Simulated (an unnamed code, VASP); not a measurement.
# Cross-check of MgBr2 between VASP and the unnamed code

Wanted: the spread between two codes on one cell, functional and k mesh. The cell is taken from a series of runs on this material, whose earlier steps may have relaxed, scaled, displaced or heated it; both programs get it as it stands.

Method: plane waves, with VASP 6.6.1 beside it; PBEsol, in the unnamed code.

## 1. The structure

The cell holds 3 atoms: 2 Br and 1 Mg. Its edges and angles: a = 3.881 Å, b = 3.881 Å, c = 18.020 Å, α = 90.0°, β = 90.0°, γ = 120.0°. Vacuum lies along c.

## 2. The unnamed code: single point, PBEsol

The unnamed code runs on its default PAW (the set named soft_2) files.

A single point takes one fixed geometry, so differences don't come from the geometry; what else differs is listed under the comparison.

input.yaml

```yaml
crystal:
  lattice:
    - [3.8813211263, -2.9e-09, 0.0]
    - [-1.9406605606, 3.3613226971, 0.0]
    - [0.0, 0.0, 18.02]
  atoms:
    - { symbol: Br, position: [0.0, 0.0, 0.5836837474] }
    - { symbol: Br, position: [0.6666666667, 0.3333333333, 0.4163162526] }
    - { symbol: Mg, position: [0.3333333333, 0.6666666667, 0.5] }
kpoints:
  mp_grid: { grid: [8, 8, 1] }
scf:
  occupations: { method: fixed }
hamiltonian:
  xc: pbesol
  pseudopotentials: { kind: paw }
output:
  optics:
    e_range: [0, 12]
    de: 0.05
    sigma: 0.15
    nscf_kmesh: { grid: [15, 15, 1] }
    bands: { spectra_wanted_up_to: 12 }
```

On the command line:

```
> dft run input.yaml --threads 4 --pin off --max-ram 8192MiB --backend cpu --events-out ev --progress --plain --runs-dir out
```

Numbers of over 12 decimals in the logs are rounded to 6 here.

Output:

```text
Engine: dft, x86_64-unknown-linux-gnu
Pseudopotentials: kind: paw
Pseudopotential: Br, paw, valence charge 7, recommended cutoff 420 eV (normal), Br.paw
Pseudopotential: Mg, paw, valence charge 10, recommended cutoff 420 eV (normal), Mg.paw
Functional definition: PBEsol
  exchange = pbesol_x
  correlation = pbesol_c
Crystal: 3 atoms, lattice volume = 235.096 Å³
Basis set: ecut = 420 eV, 4645 PW (Γ)
Bands: 16, of which v1, the nominal top of the filled ones, is band 12 counted from 1 (11 counted from 0)
Symmetry: 12 space group operations
Space group: P-3m1 (ITA 164), of the structure as read, at distance tolerance 6.2e-5 Å
k-points: 10 of 64
Non-local potential: Br, projectors of the file, l = 0: 2, l = 1: 2, l = 2: 2
Non-local potential: Mg, projectors of the file, l = 0: 3, l = 1: 2, l = 2: 1
PAW form: soft (Blöchl's): semilocal exchange-correlation on the pseudo side does not see the compensation charge
PAW frozen core: Br, regenerated for the run's functional, and the local potential with it (the file was generated under x = pbe(κ = 0.804, μ = 0.219515), c = pbe(β = 0.066725))
PAW frozen core: Mg, regenerated for the run's functional, and the local potential with it (the file was generated under x = pbe(κ = 0.804, μ = 0.219515), c = pbe(β = 0.066725))
PAW one-centre angular grid: Br, 110 points (default); XC on 64 Gauss nodes
PAW one-centre angular grid: Mg, 110 points (default); XC on 64 Gauss nodes
Initial density: superposition of atomic densities (neutral atoms: chi_scale 0, normalization atom), corrected by the library's trained network
Initial wavefunctions: pseudopotential atomic-orbital guess
Functional: x = pbesol(κ = 0.804, μ = 0.123457), c = pbesol(β = 0.046)
SCF iter   1: F=—  HF=-7389.495028 eV  |F-HF|=—  |Δ(HF+E_count)|=         —  Δρ=1.23e-3  dr2=4.77e-3  ethr=1.77e-3  ⟨swp⟩=6.3  Hψ=893  notcnv=0  defer=18
preconditioner: auto → none  [insulator: Δε(μ)=4.677 eV  Ē_g=11.479 eV  n_scr=10 (ndim 8)  ℏωp=9.7 eV  f_vac=0.634  ε∞_Penn≈1.7]
SCF iter   2: F=—  HF=-7389.494322 eV  |F-HF|=—  |Δ(HF+E_count)|=   7.06e-4  Δρ=4.90e-4  dr2=5.41e-4  ethr=1.99e-5  ⟨swp⟩=4.1  Hψ=425  notcnv=0  defer=20
SCF iter   3: F=—  HF=-7389.494380 eV  |F-HF|=—  |Δ(HF+E_count)|=   5.73e-5  Δρ=2.19e-4  dr2=1.61e-4  ethr=2.25e-6  ⟨swp⟩=2.8  Hψ=271  notcnv=0  defer=20
SCF iter   4: F=—  HF=-7389.494409 eV  |F-HF|=—  |Δ(HF+E_count)|=   2.91e-5  Δρ=7.59e-5  dr2=8.52e-6  ethr=6.71e-7  ⟨swp⟩=2.3  Hψ=234  notcnv=0  defer=20
SCF iter   5: F=—  HF=-7389.494419 eV  |F-HF|=—  |Δ(HF+E_count)|=   9.87e-6  Δρ=6.80e-6  dr2=7.31e-8  ethr=3.55e-8  ⟨swp⟩=2.0  Hψ=232  notcnv=0  defer=20
SCF iter   6: F=—  HF=-7389.494396 eV  |F-HF|=—  |Δ(HF+E_count)|=   2.26e-5  Δρ=1.45e-6  dr2=2.21e-9  ethr=3.05e-10  ⟨swp⟩=2.2  Hψ=256  notcnv=0  defer=14
SCF iter   7: F=—  HF=-7389.494396 eV  |F-HF|=—  |Δ(HF+E_count)|=   2.46e-9  Δρ=3.27e-7  dr2=1.30e-10  ethr=9.21e-12  ⟨swp⟩=2.5  Hψ=292  notcnv=0  defer=14
SCF iter   8: F=-7389.494396 eV  HF=-7389.494396 eV  |F-HF|=3.64e-12  |Δ(HF+E_count)|=  9.09e-11  Δρ=2.20e-8  dr2=2.03e-12  ethr=1.00e-12  ⟨swp⟩=10.4  Hψ=960  notcnv=0
SCF 1 converged in 8 iterations: F = -7389.494396 eV  dr2 = 2.03e-12
  greatest PAW one-centre occupation: 1.000 electrons in one spin orbital (limit 2), on the Mg atom at site 2 (counted from 0), in its partial waves of l = 0
NSCF: frozen V_eff on 27 k-points
NSCF: frozen V_eff on 1 k-points
[...]
output.optics: what the bands over the 41 summed would add to eps1, eps2 and the energy-loss function is held between a lower and an upper bound (9 Lanczos steps). eps1, eps2 and their loss function (loss_summed_bands) are given on every row as the summed bands alone make them. Along an axis, on a row where the two bounds hold the loss function to about 1 % of the greater of itself and 0.5 % of |1/eps|, its cell (loss_completed) is given, with the completed eps1 and eps2 that it is formed of (a cell that is left empty reads nan in the table and null in the record). The two bounds hold it so along every axis on all 241 rows up to 12.000 eV. [rest of the remark cut]
SCF converged after 8 iterations
Free energy (F): -7389.494396 eV
Harris-Foulkes:  -7389.494396 eV  (|F-HF|=3.64e-12)
Internal energy: -7389.494396 eV  (E = F + TS)
E sigma→0 (E₀):  -7389.494396 eV
Fermi energy:    -4.082757 eV
--- Per-component energies (eV) ---
  E_band       = -557.967163
  E_kinetic    = 343.094728
  E_local      = -8962.162039  (includes V_loc(G=0)·N_el)
  E_nonlocal   = 237.198681
  E_hartree    = 4060.228181
  E_xc         = -552.139919
  E_vxc        = -245.353402  (∫ρ·V_xc dr)
  E_paw        = -4687.474995  (= ΣΔE_a)
  E_vpaw       = -51.201409  (= ΣTr[D̂ρ^β])
  E_aug_tail   = -0.000005  (compensation charges beyond the density's cutoff)
  E_ewald      = 2171.517569
  E_core_change = 0.243403  (= ΣΔE_core)
  E_smearing   = -0.000000  (= −TS)
  E_closure    = -0.000000  (closes the sum)
  Σ components = -7389.494396   (vs F -7389.494396, Δ=0.00e0)
--- Band table (eV; the first three rows and the last of 10) ---
  k-point 0: bands = [... 8 lower, -4.3998, -4.3998, -4.0828, -4.0828, 0.6056, 1.8037, 3.1321, 3.1805]
  k-point 1: bands = [... 8 lower, -4.5408, -4.5220, -4.3558, -4.1251, 1.1563, 2.3638, 3.2625, 3.3168]
  k-point 2: bands = [... 8 lower, -5.1643, -4.8205, -4.3805, -4.2600, 1.8537, 2.6140, 3.5424, 3.8396]
  k-point 9: bands = [... 8 lower, -6.1383, -5.5611, -4.7303, -4.5630, 2.1592, 3.8893, 4.0328, 4.8435]
```

Elapsed: 8.3 s, on 4 threads of Intel Xeon Platinum 8559C (Emerald Rapids), shared host; peak memory 1.1 GiB.

The column dr2 measures how far the density is from self-consistency, as an energy; F and HF (Harris–Foulkes) agree once it is small.

## 3. VASP: single point, PBEsol

The same cell, functional and mesh now go to VASP, with its own data sets.

Lines of VASP's logs that name or quote its potential files are left out.

INCAR

```
SYSTEM = MgBr2
PREC     = Accurate       ! precision mode
ENCUT    = 520            ! plane-wave cutoff, eV
EDIFF    = 1E-6           ! SCF threshold, eV
ISMEAR   = 0              ! smearing method
SIGMA    = 0.01           ! smearing width, eV
LREAL    = .False.        ! projectors in reciprocal space
LASPH    = .True.         ! aspherical terms in the spheres
NELM     = 60             ! most SCF steps
ALGO     = Normal         ! electronic algorithm
ISIF     = 2              ! what is computed and relaxed
LWAVE    = .False.        ! write WAVECAR
LCHARG   = .False.        ! write CHGCAR
GGA      = PS             ! functional
NBANDS   = 15             ! bands
```

POSCAR

```
MgBr2
1.0
    3.8813211263     -0.0000000029      0.0000000000
   -1.9406605606      3.3613226971      0.0000000000
    0.0000000000      0.0000000000     18.0200000000
Br Mg
2 1
Direct
    0.0000000000      0.0000000000      0.5836837474
    0.6666666667      0.3333333333      0.4163162526
    0.3333333333      0.6666666667      0.5000000000
```

KPOINTS

```
Automatic mesh
0
Gamma
  8 8 1
  0 0 0
```

PAW data sets: Br and Mg (PBE family, release 64).

On the command line:

```
> mpirun -np 1 vasp_std > vasp.out
```

Output:

```text
[banner, memory and clock lines left out]
POSCAR found type information on POSCAR BrMg
 POSCAR found :  2 types and       3 ions
|                                                                             |
|                                                                             |
|     You enforced a specific xc type in the INCAR file but a different       |
|     [... a line on the potential file left out ...]
|     I HOPE YOU KNOW WHAT YOU ARE DOING!                                     |
|                                                                             |

 LDA part: xc-table for (Slater+PW92), standard interpolation
 POSCAR, INCAR and KPOINTS ok, starting setup
 FFT: planning ... GRIDC
 FFT: planning ... GRID_SOFT
 FFT: planning ... GRID
 WAVECAR not read
 entering main loop
N       E                     dE             d eps       ncg     rms          rms(c)
DAV:   1     0.114748817559E+03    0.11475E+03   -0.48209E+03   300   0.751E+02
DAV:   2     0.499074295844E+01   -0.10976E+03   -0.10152E+03   524   0.133E+02
DAV:   3    -0.981996155589E+01   -0.14811E+02   -0.14689E+02   391   0.598E+01
DAV:   4    -0.101588058608E+02   -0.33884E+00   -0.33855E+00   419   0.107E+01
DAV:   5    -0.101629682840E+02   -0.41624E-02   -0.41622E-02   391   0.122E+00    0.380E+00
DAV:   6    -0.996140742248E+01    0.20156E+00   -0.23152E-01   391   0.237E+00    0.231E+00
DAV:   7    -0.992748450178E+01    0.33923E-01   -0.15316E-01   398   0.190E+00    0.691E-01
DAV:   8    -0.992481789804E+01    0.26666E-02   -0.12144E-02   391   0.600E-01    0.536E-02
DAV:   9    -0.992480027114E+01    0.17627E-04   -0.51936E-04   412   0.150E-01    0.535E-02
DAV:  10    -0.992480890656E+01   -0.86354E-05   -0.27000E-05   405   0.295E-02    0.350E-02
DAV:  11    -0.992483800754E+01   -0.29101E-04   -0.10773E-05   398   0.209E-02    0.111E-02
DAV:  12    -0.992485006528E+01   -0.12058E-04   -0.28871E-06   405   0.110E-02    0.310E-03
DAV:  13    -0.992487034779E+01   -0.20283E-04   -0.27008E-06   363   0.621E-03    0.311E-03
DAV:  14    -0.992488340648E+01   -0.13059E-04   -0.15581E-06   404   0.531E-03    0.134E-03
DAV:  15    -0.992489108068E+01   -0.76742E-05   -0.44682E-07   341   0.287E-03    0.808E-04
DAV:  16    -0.992489199444E+01   -0.91377E-06   -0.44865E-08   346   0.945E-04
   1 F= -.99248920E+01 E0= -.99248920E+01  d E =-.311951E-11
```

From OUTCAR (step 3):

```text
 ion  position               nearest neighbor table
   1  0.000  0.000  0.584-   3 2.70   3 2.70   3 2.70
   2  0.667  0.333  0.416-   3 2.70   3 2.70   3 2.70
   3  0.333  0.667  0.500-   1 2.70   2 2.70   2 2.70   1 2.70   1 2.70   2 2.70

----------------------------------------------------------------------------------------

  volume of cell :     235.0956

  direct lattice vectors                    reciprocal lattice vectors
     3.881321126 -0.000000003  0.000000000     0.257644232  0.148750966  0.000000000
    -1.940660561  3.361322697  0.000000000     0.000000000  0.297501933  0.000000000
     0.000000000  0.000000000 18.020000000     0.000000000  0.000000000  0.055493896

 Following reciprocal coordinates:
            Coordinates               Weight
  0.000000  0.000000  0.000000      1.000000
  0.125000 -0.000000  0.000000      6.000000
  0.250000 -0.000000  0.000000      6.000000
  0.375000 -0.000000  0.000000      6.000000
  0.500000 -0.000000  0.000000      3.000000
  0.125000  0.125000  0.000000      6.000000
  0.250000  0.125000  0.000000     12.000000
  0.375000  0.125000  0.000000     12.000000
  0.250000  0.250000  0.000000      6.000000
  0.375000  0.250000  0.000000      6.000000
   k-points           NKPTS =     10   k-points in BZ     NKDIM =     10   number of bands    NBANDS=     15
   number of dos      NEDOS =    301   number of ions     NIONS =      3
   total plane-waves  NPLWV = 126000
   dimension x,y,z NGX =    30 NGY =   30 NGZ =  140
   dimension x,y,z NGXF=    60 NGYF=   60 NGZF=  280
   ions per type =               2   1
   NGX,Y,Z   is equivalent  to a cutoff of  12.85, 12.85, 12.92 a.u.
   NGXF,Y,Z  is equivalent  to a cutoff of  25.70, 25.70, 25.83 a.u.
 SYSTEM =  MgBr2
   PREC   = accura    normal or accurate (medium, high low for compatibility)
[...]
EFERMI_NEDOS =   21; number of points for ismear=-14 and -15
   IALGO  =     38    algorithm
   IMIX   =      4    mixing-type and parameters
     AMIX     =   0.40;   BMIX     =  1.00
     AMIX_MAG =   1.60;   BMIX_MAG =  1.00
  volume/ion in A,a.u.               =      78.37       528.83
  Fermi-wavevector in a.u.,A,eV,Ry     =   0.668395  1.263084  6.078431  0.446752
  Thomas-Fermi vector in A             =   1.743294
   LORBIT       =      0    0 simple, 1 ext, 2 COOP (PROOUT), +10 PAW based schemes
   GGA     = PS    functional components
   LHFCALC =     F    Hartree Fock is set to
   AEXX    =    0.0000 exact exchange contribution
   IVDW    =     0    specifies the selected vdW correction
   LEPSILON=     F    determine dielectric tensor
   LRPA    =     F    only Hartree local field effects (RPA)
 non-spin polarized calculation
 Gauss-broadening in eV      SIGMA  =   0.01
  energy-cutoff  :      520.00
  volume of cell :      235.10
 maximum number of plane-waves:      6347
 NGX is ok and might be reduce to    30
   NGX = 15   NGY = 15   NGZ = 67

 number of electron      15.9999996 magnetization

 Free energy of the ion-electron system (eV)
  ---------------------------------------------------
  PAW double counting   =       853.46505598     -790.18847632
  entropy T*S    EENTRO =        -0.00000000
  ext. energy  EPLUGINS =         0.00000000
  ---------------------------------------------------
  free energy    TOTEN  =        -9.92489199 eV

  energy without entropy =       -9.92489199  energy(sigma->0) =       -9.92489199

 E-fermi :  -4.8770

 val. band max:       -4.9192118782   @ k =   0.0000   0.0000   0.0000
 cond. band min:      -0.2346393676   @ k =   0.0000   0.0000   0.0000
 fundamental gap:      4.6845725106
 Fermi energy:        -4.8769626587

 k-point     1 :       0.0000    0.0000    0.0000
  band No.  band energies     occupation
      1     -18.4083      2.00000
      2     -17.9136      2.00000
      3      -7.6609      2.00000
      4      -5.3287      2.00000
      5      -5.2366      2.00000
      6      -5.2366      2.00000
      7      -4.9192      2.00000
      8      -4.9192      2.00000
      9      -0.2346      0.00000
     10       0.9605      0.00000
     11       2.2602      0.00000
     12       2.3528      0.00000
     13       3.2940      0.00000
     14       3.8755      0.00000
     15       3.8755      0.00000

 k-point     2 :       0.1250   -0.0000    0.0000
  band No.  band energies     occupation
      1     -18.3421      2.00000
      2     -17.8786      2.00000
      3      -7.6032      2.00000
      4      -5.8370      2.00000
      5      -5.3781      2.00000
      6      -5.3589      2.00000
      7      -5.1929      2.00000
      8      -4.9615      2.00000
      9       0.3165      0.00000
     10       1.5212      0.00000
     11       2.4011      0.00000
     12       2.4867      0.00000
     13       3.1324      0.00000
     14       3.8282      0.00000
     15       4.1477      0.00000

 k-point     3 :       0.2500   -0.0000    0.0000
  band No.  band energies     occupation
      1     -18.1695      2.00000
      2     -17.7975      2.00000
      3      -7.5680      2.00000
      4      -6.7554      2.00000
      5      -6.0023      2.00000
      6      -5.6588      2.00000
      7      -5.2176      2.00000
      8      -5.0965      2.00000
      9       1.0121      0.00000
     10       1.7718      0.00000
     11       2.7061      0.00000
     12       2.9867      0.00000
     13       3.4879      0.00000
     14       3.8709      0.00000
     15       4.3526      0.00000

------------------------ aborting loop because EDIFF is reached ----------------------------------------

  FORCE on cell =-STRESS in cart. coord.  units (eV):
  Direction    XX          YY          ZZ          XY          YZ          ZX
  --------------------------------------------------------------------------------------
  augment   -12.40132   -12.40133   -12.55303    -0.00001    -0.00000     0.00000
  -------------------------------------------------------------------------------------
  Total       -0.8285126     -0.8285126     -0.5068053     -0.0000000      0.0000000      0.0000000
  in kB       -5.6463154     -5.6463154     -3.4538796     -0.0000000      0.0000000      0.0000000
  external PRESSURE =      -4.9155034 kB  Pullay stress =       0.0000000 kB

 VOLUME and BASIS-vectors are now :
 -----------------------------------------------------------------------------
  energy-cutoff  :      520.00
  volume of cell :      235.10
      direct lattice vectors                 reciprocal lattice vectors
     3.881321126 -0.000000003  0.000000000     0.257644232  0.148750966  0.000000000
    -1.940660561  3.361322697  0.000000000     0.000000000  0.297501933  0.000000000
     0.000000000  0.000000000 18.020000000     0.000000000  0.000000000  0.055493896

 POSITION                                       TOTAL-FORCE (eV/Angst)
 -----------------------------------------------------------------------------------
      0.00000      0.00000     10.51798        -0.000000      0.000000     -0.166667
      1.94066      1.12044      7.50202         0.000000     -0.000000      0.166667
      0.00000      2.24088      9.01000        -0.000000      0.000000      0.000000
 -----------------------------------------------------------------------------------
    total drift:                               -0.000000      0.000000     -0.000000

  FREE ENERGIE OF THE ION-ELECTRON SYSTEM (eV)
  ---------------------------------------------------
  free  energy   TOTEN  =        -9.9248919944 eV

  energy  without entropy=       -9.9248919944  energy(sigma->0) =       -9.92489199

[... 7 further parts left out ...]
```

## 4. Differences

Known differences besides the potentials themselves: fixed occupations in the unnamed code, narrow Gaussian smearing in VASP; the data sets hold 24 valence electrons in the unnamed code (on its default PAW (the set named soft_2) files) and 16 in VASP; the cutoff is 420 eV in the unnamed code and 520 eV in VASP; the unnamed code makes its cores anew for this functional, VASP keeps those of its PBE data sets. Total energies have different zeros and are not compared.

Compared:

| quantity | unnamed code | VASP | difference |
| --- | --- | --- | --- |
| gap on the k mesh (eV) | 4.688 | 4.685 | +0.004 |

A gap on the mesh is an upper bound, since the band edges may lie between its points. Where the cell holds vacuum, a pressure given here is an average over it and none of the material.

## 5. Summary of results

| Item | Value |
| --- | --- |
| difference in gap on the k mesh (single point, PBEsol) | 0.0038 eV |

**Reading.** The difference in gap on the k mesh is 0.0038 eV (single point, PBEsol), within the 0.08 eV picked in this series as the mark of a large difference. The data sets hold unlike numbers of valence electrons (24 in the unnamed code and 16 in VASP), so part of the differences may come from the potentials. Such differences can come from data sets, numerical settings and the points named under the comparisons, not from the functional's error against experiment.

[Lines on the potential files, build, host, timing and source positions are cut from VASP's logs without a mark.]

[Logs are printed without paths, hosts, clocks, repeated set-up lines and the standing remarks that a program may print on its own settings, such as how far it seeks lower states.]

[Hosts, paths, dates, database ids (printed as entryN), source tags and the programs' standing remarks are cut or masked in the printed files.]

[VASP runs that did not converge can be left out without a line of their own.]
